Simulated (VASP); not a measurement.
## YNiI: energy above the fitted minimum against volume, fitted and tested on a withheld row

System: YNiI, 1 Y, 1 Ni and 1 I in the cell, space group P-6m2. From the study “A VASP study of YNiI (PBEsol): structure first, properties next”.

Method: Birch-Murnaghan fit, PBEsol; plane waves and PAW; invented cell (VASP 6.6.1). Spin-orbit coupling is left out, and with elements this heavy it would split and shift bands near the Fermi level. The k-sampling is coarse for a metal, so the Fermi level, moments, pressures and the shape of the cell carry errors. Only the typed magnetic starts were tried, so the magnetic ground state may differ and with it the other results. All values are for a static lattice at zero temperature.

Computed values, one withheld:

| volume (Å³/atom) | energy above the fitted minimum (eV/atom) |
| --- | --- |
| 19.05 | 0.02394 |
| 19.455 | 0.01049 |
| 19.86 | ? |
| 20.266 | 0.00001 |
| 20.671 | 0.00174 |
| 21.076 | 0.00741 |
| 21.482 | 0.01654 |

**Question.** Choose a law, fit it, and give the withheld energy above the fitted minimum (volume = 19.86 Å³/atom).

**Law.** Energy against volume follows the Birch–Murnaghan form, which is a polynomial in the Eulerian strain: third order, a cubic in t = (V/20.266)^(−2/3) − 1. In symbols, E = c0 + c1 t + c2 t² + c3 t³, with energy above the fitted minimum in eV/atom.

**Fit.** Least squares on 6 rows gives c0 = 1.1792e-5, c1 = 0.0296585, c2 = 12.4611 and c3 = 7.75896.

| volume (Å³/atom) | t | computed | fit | computed − fit |
| --- | --- | --- | --- | --- |
| 19.05 | 0.042114 | 0.02394 | 0.023942 | -0.000002 |
| 19.455 | 0.027601 | 0.01049 | 0.010487 | 0.000003 |
| 20.266 | 0 | 0.00001 | 0.000012 | -0.000002 |
| 20.671 | -0.013105 | 0.00174 | 0.001746 | -0.000006 |
| 21.076 | -0.025789 | 0.00741 | 0.007401 | 0.000009 |
| 21.482 | -0.038102 | 0.01654 | 0.016543 | -0.000003 |

The slope vanishes at t = -0.001191, so the minimum lies at V = 20.266 × (1 + t)^(−3/2) = 20.3 Å³/atom. There B = V d²E/dV² = (4/9)(1 + t)² (d²E/dt²) / V = 87 GPa.

**Prediction.** At volume = 19.86 Å³/atom, t = 0.013583, so the law predicts 0.002733 eV/atom. The computed value is 0.00276 eV/atom, 0.000027 above the prediction. The row lies between fitted rows, so this is an interpolation. The miss is 5.6 times the rms residual of the fit, 0.000005.

Wall times in the study that this comes from, which may hold more runs than are used here (VASP, PBEsol, spin-polarised, YNiI, 3 atoms, cutoff 400 eV), all on 1 MPI rank of AMD EPYC 7R43 (Zen 3), shared host:

| run | k-mesh | runs | wall time |
| --- | --- | --- | --- |
| cell relaxation | 6×6×5 | 1 | 10 min |
| cell relaxation | 6×6×6 | 1 | 2 min |
| SCF | 6×6×6 | 8 | 45 to 55 s each |
| SCF and bands | 6×6×6 | 1 | 2.9 min |
| SCF and DOS | 9×9×9 | 1 | 1.7 min |

[Hosts, paths, dates, database ids (printed as entryN), source tags and the programs' standing remarks are cut or masked in the printed files.]

[A measured line is paired with the nearest computed mode of its activity, which favours agreement.]

[In band tables of VASP the shares of atoms and orbitals are scaled to a sum of 1 inside the atoms' spheres.]
